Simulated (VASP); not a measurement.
The cell holds one W (bcc) (110) slab, with vacuum along c, ions free to move until forces fall under 0.03 eV/Å, no reconstruction beyond this cell, dipole correction on.

Given:

```
CELL_PARAMETERS angstrom
      2.76018     0.00000     0.00000
     -0.92006     2.60232     0.00000
      0.00000     0.00000    30.90476
ATOMIC_POSITIONS crystal
  W  0.50000 0.50000 0.28401
  W  0.00000 0.00000 0.35424
  W  0.50000 0.50000 0.42720
  W  0.00000 0.00000 0.50000
  W  0.50000 0.50000 0.57280
  W  0.00000 0.00000 0.64576
  W  0.50000 0.50000 0.71599
```

These are PBE GGA, VASP's PBE PAW potentials (set 64) (plane waves; VASP) values and carry that method's errors. Run with 400 eV cut-off, 11×11×1 Γ-centred mesh, first-order Methfessel-Paxton smearing of 0.10 eV, potentials W_sv.

Slab and bulk use different k-meshes, so the surface energy is good to a few per cent at best. Unless said otherwise, spin-orbit coupling is left out, though it shifts the bands of the heavy elements here.

The surface energy is 203 meV/Å² and the work function is 4.85 eV. The band gap (on the k-mesh) is none (metal, semimetal or under 0.01 eV).

Measured: work function 5.25 eV (computed value off by -0.40 eV), as given by Richard Tran et al., Surface Science (2019), arXiv:1902.07811.

The cell is a thin slab with vacuum, built from W (bcc): (110) face.
